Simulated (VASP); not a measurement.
**K2GaF6 (a cell with a defect): single point with PBE**

Crystal: K2GaF6 (a cell with a defect).

```xyz
9
Lattice="0.0000 4.4004 4.4004 4.4004 0.0000 4.4004 4.4004 4.4004 0.0000" Properties=species:S:1:pos:R:3 pbc="T T T"
K     2.3549    2.2247    2.2252
K    -2.2753    2.1427    2.1879
Ga    4.4360    4.3557    4.3650
F     2.5836    4.0870    4.7664
F     4.5763    2.4689    4.0526
F     6.2751    4.5587    3.8841
F     4.2501    6.2265    4.6940
F     3.9691    4.6085    2.5211
F     4.9292    4.1282    6.1935
```

* Program: VASP 6.6.1
* Task: single point
* Functional: PBE
* Potentials or basis: VASP PAW PBE potentials, release 64 (K_sv, Ga_d, F)
* Cutoff: 520 eV
* k mesh: 3 × 3 × 3
* Occupations: gaussian, width 0.1 eV
* Spin: no spin polarisation

| Property | Result |
| --- | --- |
| Pressure | 0.0 GPa |
| Largest force | 0.116 eV/Å |
| Band gap on the k mesh | none (metal or under the smearing width) |

Forces in eV/Å, atoms in the order of the input:
```
K   -0.010 -0.029 -0.005
K    0.018  0.005 -0.023
Ga  -0.025 -0.029 -0.040
F   -0.083  0.042  0.061
F    0.027 -0.089 -0.013
F    0.091 -0.006 -0.017
F    0.002  0.115  0.004
F   -0.039  0.000 -0.065
F    0.020 -0.010  0.098
```

Stress tensor (GPa, compression positive):
```
 0.05 -0.26 -0.19
-0.26 -0.10 -0.21
-0.19 -0.21 -0.03
```

Levels at points of the mesh, in eV from the Fermi level:
| k point | band 34 | band 35 | band 36 | band 37 | band 38 | band 39 | band 40 | band 41 |
| --- | --- | --- | --- | --- | --- | --- | --- | --- |
| (0.00, 0.00, 0.00) | -0.28 | -0.11 | -0.07 | -0.05 | 6.49 | 10.19 | 10.51 | 10.61 |

It took 11 min on 1 thread of Intel(R) Xeon(R) 6975P-C (Granite Rapids) (shared host), peak memory 0.39 GiB.

Caveat: the k mesh is coarse (spacing up to 0.41 Å⁻¹), so the values aren't converged; an odd number of electrons without spin polarisation forces a metal; a magnetic or distorted state may lie lower.
